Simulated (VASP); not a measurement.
# KMnF3 (Pm-3m) in VASP: notebook, part 2 of 2

VASP 6.6.1.

## Step 3: Single point, r2SCAN, collinear spin, ferromagnetic start (14.24 Å³/atom)

This run uses another cell than the first one, of 14.24 Å³/atom.

The input, POSCAR:

```
KMnF3
1.0
    4.1446051891      0.0000000000      0.0000000000
    0.0000000000      4.1446051891      0.0000000000
    0.0000000000      0.0000000000      4.1446051891
K Mn F
1 1 3
Direct
    0.5000000000      0.5000000000      0.5000000000
    0.0000000000      0.0000000000      0.0000000000
    0.5000000000      0.0000000000      0.0000000000
    0.0000000000      0.5000000000      0.0000000000
    0.0000000000      0.0000000000      0.5000000000
```

The input, INCAR.step1:

```
SYSTEM = KMnF3
PREC = Accurate ; ENCUT = 520
ISMEAR = 0 ; SIGMA = 0.02
LREAL = .FALSE. ; LASPH = .TRUE.
NELM = 150 ; ISPIN = 2
MAGMOM = 0 4.65 0 0 0 ; LMAXMIX = 4
NBANDS = 34 ; GGA = PE
ALGO = Normal ; EDIFF = 1E-4
LWAVE = .TRUE. ; LCHARG = .FALSE.
```

The input, INCAR.step2:

```
SYSTEM = KMnF3
PREC = Accurate ; ENCUT = 520
EDIFF = 1E-6 ; ISMEAR = 0
SIGMA = 0.02 ; LREAL = .FALSE.
LASPH = .TRUE. ; NELM = 150
ALGO = Normal ; ISIF = 2
LWAVE = .FALSE. ; LCHARG = .FALSE.
ISPIN = 2 ; MAGMOM = 0 4.65 0 0 0
LORBIT = 11 ; LMAXMIX = 4
METAGGA = R2SCAN ; LMIXTAU = .TRUE.
NBANDS = 34 ; ISTART = 1
```

The input, KPOINTS:

```
Automatic mesh
0
G
  8 8 8
  0 0 0
```

Potentials or basis: VASP PAW PBE potentials, release 64 (K_sv, Mn_pv, F).

Run with:

```console
$ cat potpaw_PBE.64/K_sv/POTCAR potpaw_PBE.64/Mn_pv/POTCAR potpaw_PBE.64/F/POTCAR > POTCAR
$ cp INCAR.step1 INCAR
$ mpirun -np 1 vasp_std > vasp.out
$ cp INCAR.step2 INCAR
$ mpirun -np 1 vasp_std > vasp.out
```

OUTCAR:

```text
SYSTEM = KMnF3
   PREC = Accurate
   ENCUT = 520
   EDIFF = 1E-6
   ISMEAR = 0
   LREAL = .FALSE.
   LASPH = .TRUE.
   NELM = 150
   ISIF = 2
   ISPIN = 2
   LORBIT = 11
   METAGGA = R2SCAN
   ISTART = 1

 ion  position               nearest neighbor table
   1  0.500  0.500  0.500-
   2  0.000  0.000  0.000-   3 2.07   4 2.07   5 2.07   5 2.07   4 2.07   3 2.07
   3  0.500  0.000  0.000-   2 2.07   2 2.07
   4  0.000  0.500  0.000-   2 2.07   2 2.07
   5  0.000  0.000  0.500-   2 2.07   2 2.07

  LATTYP: Found a simple cubic cell.
 ALAT       =     4.1446051891

  Lattice vectors:

 A1 = (   4.1446051891,   0.0000000000,   0.0000000000)
 A2 = (   0.0000000000,   4.1446051891,   0.0000000000)
 A3 = (   0.0000000000,   0.0000000000,   4.1446051891)

Analysis of symmetry for initial positions (statically):
=====================================================================
 Subroutine PRICEL returns:
 Original cell was already a primitive cell.

 Routine SETGRP: Setting up the symmetry group for a
 simple cubic supercell.

 Subroutine GETGRP returns: Found 48 space group operations
 (whereof 48 operations were pure point group operations)
 out of a pool of 48 trial point group operations.

The static configuration has the point symmetry O_h .

Analysis of symmetry for dynamics (positions and initial velocities):
=====================================================================
 Subroutine PRICEL returns:
 Original cell was already a primitive cell.

 Routine SETGRP: Setting up the symmetry group for a
 simple cubic supercell.

 Subroutine GETGRP returns: Found 48 space group operations
 (whereof 48 operations were pure point group operations)
 out of a pool of 48 trial point group operations.

The dynamic configuration has the point symmetry O_h .

Analysis of structural, dynamic, and magnetic symmetry:
=====================================================================
 Subroutine PRICEL returns:
 Original cell was already a primitive cell.

 Routine SETGRP: Setting up the symmetry group for a
 simple cubic supercell.

 Subroutine GETGRP returns: Found 48 space group operations
 (whereof 48 operations were pure point group operations)
 out of a pool of 48 trial point group operations.

The overall configuration has the point symmetry O_h .

 Subroutine INISYM returns: Found 48 space group operations
 (whereof 48 operations are pure point group operations),
 and found     1 'primitive' translations

----------------------------------------------------------------------------------------

                                     Primitive cell

  volume of cell :      71.1950

  direct lattice vectors                    reciprocal lattice vectors
     4.144605189  0.000000000  0.000000000     0.241277505  0.000000000  0.000000000
     0.000000000  4.144605189  0.000000000     0.000000000  0.241277505  0.000000000
     0.000000000  0.000000000  4.144605189     0.000000000  0.000000000  0.241277505

  length of vectors
     4.144605189  4.144605189  4.144605189     0.241277505  0.241277505  0.241277505

[... 86 lines left out ...]
   EDIFF  = 0.1E-05   stopping-criterion for ELM
   LREAL  =      F    real-space projection
   EDIFFG = 0.1E-04   stopping-criterion for IOM
   NSW    =      0    number of steps for IOM
   IBRION =     -1    ionic relax: 0-MD 1-quasi-New 2-CG
   NFREE  =      0    steps in history (QN), initial steepest desc. (CG)
   ISIF   =      2    stress and relaxation
   ISYM   =      2    0-nonsym 1-usesym 2-fastsym
   POTIM  = 0.5000    time-step for ionic-motion
   TEBEG  =    0.0;   TEEND  =   0.0 temperature during run
   PSTRESS=    0.0 pullay stress
   NELECT =      43.0000    total number of electrons
   NUPDOWN=      -1.0000    fix difference up-down
   EMIN   =  10.00;   EMAX   =-10.00  energy-range for DOS
   EFERMI =   0.00;   METHOD = LEGACY
   ISMEAR =     0;   SIGMA  =   0.02  broadening in eV -4-tet -1-fermi 0-gaus
   EFERMI_NEDOS =   21; number of points for ismear=-14 and -15
   IALGO  =     38    algorithm
   IMIX   =      4    mixing-type and parameters
     AMIX     =   0.40;   BMIX     =  1.00
     AMIX_MAG =   1.60;   BMIX_MAG =  1.00
  volume/ion in A,a.u.               =      14.24        96.09
  Fermi-wavevector in a.u.,A,eV,Ry     =   1.383825  2.615050 26.054768  1.914971
  Thomas-Fermi vector in A             =   2.508387
   LORBIT       =     11    0 simple, 1 ext, 2 COOP (PROOUT), +10 PAW based schemes
   METAGGA = R2SCAN    functional components
   LHFCALC =     F    Hartree Fock is set to
   AEXX    =    0.0000 exact exchange contribution
   IVDW    =     0    specifies the selected vdW correction
   LEPSILON=     F    determine dielectric tensor
   LRPA    =     F    only Hartree local field effects (RPA)
 spin polarized calculation
 Gauss-broadening in eV      SIGMA  =   0.02
  energy-cutoff  :      520.00
  volume of cell :       71.20
 maximum number of plane-waves:      1936
 NGX is ok and might be reduce to    32
   NGX = 15   NGY = 15   NGZ = 15

 number of electron      42.9999983 magnetization       4.9999987

 Free energy of the ion-electron system (eV)
  ---------------------------------------------------
  ext. energy  EPLUGINS =         0.00000000
  ---------------------------------------------------
  free energy    TOTEN  =       -45.08273310 eV

  energy without entropy =      -45.08273310  energy(sigma->0) =      -45.08273310

 E-fermi :   3.1185     XC(G=0): -10.1438

 val. band max:        3.0140888435   @ k =   0.5000   0.5000   0.5000
 cond. band min:       4.9880240778   @ k =   0.0000   0.0000   0.0000
 fundamental gap:      1.9739352342
 Fermi energy:         3.1184657703

 spin component 1

 k-point     1 :       0.0000    0.0000    0.0000
  band No.  band energies     occupation
      1     -49.2742      1.00000
      2     -49.2742      1.00000
      3     -49.2742      1.00000
      4     -28.9139      1.00000
      5     -23.1557      1.00000
      6     -22.7263      1.00000
[... 853 lines left out ...]
     32      13.0786      0.00000
     33      13.1354      0.00000

 [... further k-points ...]

 spin component 2

 k-point     1 :       0.0000    0.0000    0.0000
  band No.  band energies     occupation
      1     -42.7764      1.00000
      2     -42.7764      1.00000
      3     -42.7764      1.00000
      4     -28.9145      1.00000
      5     -22.9839      1.00000
      6     -22.5491      1.00000
[... 853 lines left out ...]
     32      13.4399      0.00000
     33      14.6247      0.00000

 [... further k-points ...]

 [bands above 33 left out]

------------------------ aborting loop because EDIFF is reached ----------------------------------------

  FORCE on cell =-STRESS in cart. coord.  units (eV):
  Direction    XX          YY          ZZ          XY          YZ          ZX
  --------------------------------------------------------------------------------------
  -------------------------------------------------------------------------------------
  Total        1.0406652      1.0406652      1.0406652      0.0000000     -0.0000000     -0.0000000
  in kB       23.4192028     23.4192028     23.4192028      0.0000000     -0.0000000     -0.0000000
  external PRESSURE =      23.4192028 kB  Pullay stress =       0.0000000 kB

 VOLUME and BASIS-vectors are now :
 -----------------------------------------------------------------------------
  energy-cutoff  :      520.00
  volume of cell :       71.20
      direct lattice vectors                 reciprocal lattice vectors
     4.144605189  0.000000000  0.000000000     0.241277505  0.000000000  0.000000000
     0.000000000  4.144605189  0.000000000     0.000000000  0.241277505  0.000000000
     0.000000000  0.000000000  4.144605189     0.000000000  0.000000000  0.241277505

 POSITION                                       TOTAL-FORCE (eV/Angst)
 -----------------------------------------------------------------------------------
      2.07230      2.07230      2.07230         0.000000      0.000000      0.000000
      0.00000      0.00000      0.00000         0.000000      0.000000      0.000000
      2.07230      0.00000      0.00000         0.000000      0.000000      0.000000
      0.00000      2.07230      0.00000         0.000000      0.000000      0.000000
      0.00000      0.00000      2.07230         0.000000      0.000000      0.000000
 -----------------------------------------------------------------------------------
    total drift:                                0.000000      0.000000     -0.000000

  FREE ENERGIE OF THE ION-ELECTRON SYSTEM (eV)
  ---------------------------------------------------
  free  energy   TOTEN  =       -45.0827331041 eV

  energy  without entropy=      -45.0827331041  energy(sigma->0) =      -45.08273310

 total charge

# of ion       s       p       d       tot
------------------------------------------
    1        1.954   5.677   0.018   7.650
    2        0.183   6.165   4.983  11.331
    3        1.737   4.401   0.000   6.137
    4        1.737   4.401   0.000   6.137
    5        1.737   4.401   0.000   6.137
--------------------------------------------------
tot          7.348  25.045   5.001  37.393

 magnetization (x)

# of ion       s       p       d       tot
------------------------------------------
    1       -0.000  -0.000   0.000  -0.001
    2        0.022   0.023   4.571   4.615
    3        0.007   0.058   0.000   0.065
    4        0.007   0.058   0.000   0.065
    5        0.007   0.058   0.000   0.065
--------------------------------------------------
tot          0.043   0.195   4.571   4.809
```

Wall time 4.4 min (1 thread of AMD EPYC 9R45 (Zen 5), shared host); peak memory 0.27 GiB.

What came out:

```
Free energy                                           : -45.0827 eV
Pressure                                              : 2.3 GPa
Band gap on the k mesh                                : 1.97 eV (least direct gap 3.30 eV)
Net moment                                            : 5.00 μB per cell
Site moments                                          : K -0.00; Mn +4.62; F +0.07 μB
Valence electrons inside the program's atomic spheres : K 7.65; Mn 11.33; F 6.14
```

Levels at points of the mesh, in eV from the valence-band top:
Spin up:
```tsv
k point	band 22	band 23	band 24	band 25	band 26	band 27
(0.00, 0.00, 0.00)	-2.87	-2.22	-2.22	1.97	5.57	5.57
(0.50, 0.00, 0.00)	-2.27	-2.22	-1.10	5.07	5.08	6.46
(0.50, 0.50, 0.00)	-1.96	-1.75	0.00	5.93	6.87	7.35
(0.50, 0.50, 0.50)	-1.95	0.00	0.00	5.71	5.71	5.71
```
Spin down:
```tsv
k point	band 17	band 18	band 19	band 20	band 21	band 22
(0.00, 0.00, 0.00)	-5.37	-5.37	-5.37	2.65	2.73	2.73
(0.50, 0.00, 0.00)	-5.77	-5.52	-5.52	2.82	3.32	3.32
(0.50, 0.50, 0.00)	-5.84	-5.84	-5.06	3.30	3.30	3.70
(0.50, 0.50, 0.50)	-5.04	-5.04	-5.04	3.73	3.73	3.73
```

Caveat: the PAW data sets were made with another functional, which shifts forces and pressure a little; a cell with one magnetic atom can't hold antiferromagnetic order, which such compounds often take.

## Step 4: Single point, r2SCAN, collinear spin, ferromagnetic start (16.15 Å³/atom)

This run uses another cell than the first one, of 16.15 Å³/atom.

Edit POSCAR of step 3 so:

```diff
@@ -2,5 +2,5 @@
 1.0
-    4.1446051891      0.0000000000      0.0000000000
-    0.0000000000      4.1446051891      0.0000000000
-    0.0000000000      0.0000000000      4.1446051891
+    4.3220536154      0.0000000000      0.0000000000
+    0.0000000000      4.3220536154      0.0000000000
+    0.0000000000      0.0000000000      4.3220536154
 K Mn F
```

The input, INCAR.step1:

```
SYSTEM = KMnF3
PREC     = Accurate       ! precision mode
ENCUT    = 520            ! plane-wave cutoff, eV
ISMEAR   = 0              ! smearing method
SIGMA    = 0.02           ! smearing width, eV
LREAL    = .FALSE.        ! projectors in reciprocal space
LASPH    = .TRUE.         ! aspherical terms in the spheres
NELM     = 150            ! most SCF steps
ISPIN    = 2              ! spin polarisation
MAGMOM   = 0 4.65 0 0 0   ! initial moments
LMAXMIX  = 4              ! l up to which the mixer works
NBANDS   = 34             ! bands
GGA      = PE             ! functional
ALGO     = Normal         ! electronic algorithm
EDIFF    = 1E-4           ! SCF threshold, eV
LWAVE    = .TRUE.         ! write WAVECAR
LCHARG   = .FALSE.        ! write CHGCAR
```

The input, INCAR.step2:

```
SYSTEM = KMnF3
PREC     = Accurate       ! precision mode
ENCUT    = 520            ! plane-wave cutoff, eV
EDIFF    = 1E-6           ! SCF threshold, eV
ISMEAR   = 0              ! smearing method
SIGMA    = 0.02           ! smearing width, eV
LREAL    = .FALSE.        ! projectors in reciprocal space
LASPH    = .TRUE.         ! aspherical terms in the spheres
NELM     = 150            ! most SCF steps
ALGO     = Normal         ! electronic algorithm
ISIF     = 2              ! what is computed and relaxed
LWAVE    = .FALSE.        ! write WAVECAR
LCHARG   = .FALSE.        ! write CHGCAR
ISPIN    = 2              ! spin polarisation
MAGMOM   = 0 4.65 0 0 0   ! initial moments
LORBIT   = 11             ! projections on sites
LMAXMIX  = 4              ! l up to which the mixer works
METAGGA  = R2SCAN         ! meta-GGA
LMIXTAU  = .TRUE.       
NBANDS   = 34             ! bands
ISTART   = 1
```

KPOINTS is that of step 3.

Run with:

```console
$ cat potpaw_PBE.64/K_sv/POTCAR potpaw_PBE.64/Mn_pv/POTCAR potpaw_PBE.64/F/POTCAR > POTCAR
$ cp INCAR.step1 INCAR
$ mpirun -np 1 vasp_std > vasp.out
$ cp INCAR.step2 INCAR
$ mpirun -np 1 vasp_std > vasp.out
```

Wall time 5 min (1 thread of AMD EPYC 9R14 (Zen 4), shared host); peak memory 0.27 GiB.

Results (log left out):

```
Free energy                                           : -44.9753 eV
Pressure                                              : -5.6 GPa
Band gap on the k mesh                                : 2.22 eV (least direct gap 3.75 eV)
Net moment                                            : 5.00 μB per cell
Site moments                                          : K -0.00; Mn +4.64; F +0.05 μB
Valence electrons inside the program's atomic spheres : K 7.64; Mn 11.20; F 6.11
```

Levels at points of the mesh, in eV from the valence-band top:
Spin up:
```tsv
k point	band 22	band 23	band 24	band 25	band 26	band 27
(0.00, 0.00, 0.00)	-2.42	-1.96	-1.96	2.22	6.46	6.46
(0.50, 0.00, 0.00)	-1.92	-1.92	-0.98	4.95	5.42	7.22
(0.50, 0.50, 0.00)	-1.68	-1.55	0.00	6.11	7.32	7.38
(0.50, 0.50, 0.50)	-1.67	0.00	0.00	6.29	6.29	6.29
```
Spin down:
```
           k point  band 16  band 17  band 18  band 19  band 20  band 21  band 22  band 23
(0.00, 0.00, 0.00)    -4.39    -4.26    -4.26    -4.26     2.99     3.33     3.33     3.33
(0.50, 0.00, 0.00)    -4.65    -4.53    -4.36    -4.36     3.40     3.76     3.76     4.09
(0.50, 0.50, 0.00)    -4.73    -4.63    -4.63    -3.96     3.75     3.75     4.04     4.21
(0.50, 0.50, 0.50)    -5.35    -3.95    -3.95    -3.95     4.08     4.08     4.08     5.47
```

Caveat: the cell stands under tension; the PAW data sets were made with another functional, which shifts forces and pressure a little; a cell with one magnetic atom can't hold antiferromagnetic order, which such compounds often take. r2SCAN opens gaps a little over a GGA but as a rule still falls short of measured ones.

## Step 5: Summary

| cell | gap on the mesh (eV) | pressure (GPa) | moment (μB) |
| --- | --- | --- | --- |
| a = 4.101 Å, 5 atoms | 1.91 | 5.1 | 5.00 |
| a = 4.145 Å, 5 atoms | 1.97 | 2.3 | 5.00 |
| a = 4.322 Å, 5 atoms | 2.22 | -5.6 | 5.00 |

Alike in all rows: task single point; level r2SCAN; potentials or basis VASP PAW PBE potentials, release 64 (K_sv, Mn_pv, F); spin collinear, ferromagnetic start; k mesh 8 × 8 × 8; cutoff (eV) 520; smearing gaussian 0.02 eV.

Caveats: the PAW data sets were made with another functional, which shifts forces and pressure a little; a cell with one magnetic atom can't hold antiferromagnetic order, which such compounds often take; the cell stands under pressure (at least some runs); the cell stands under tension (at least some runs).

Absolute energies hang on the potentials; compare differences alone.
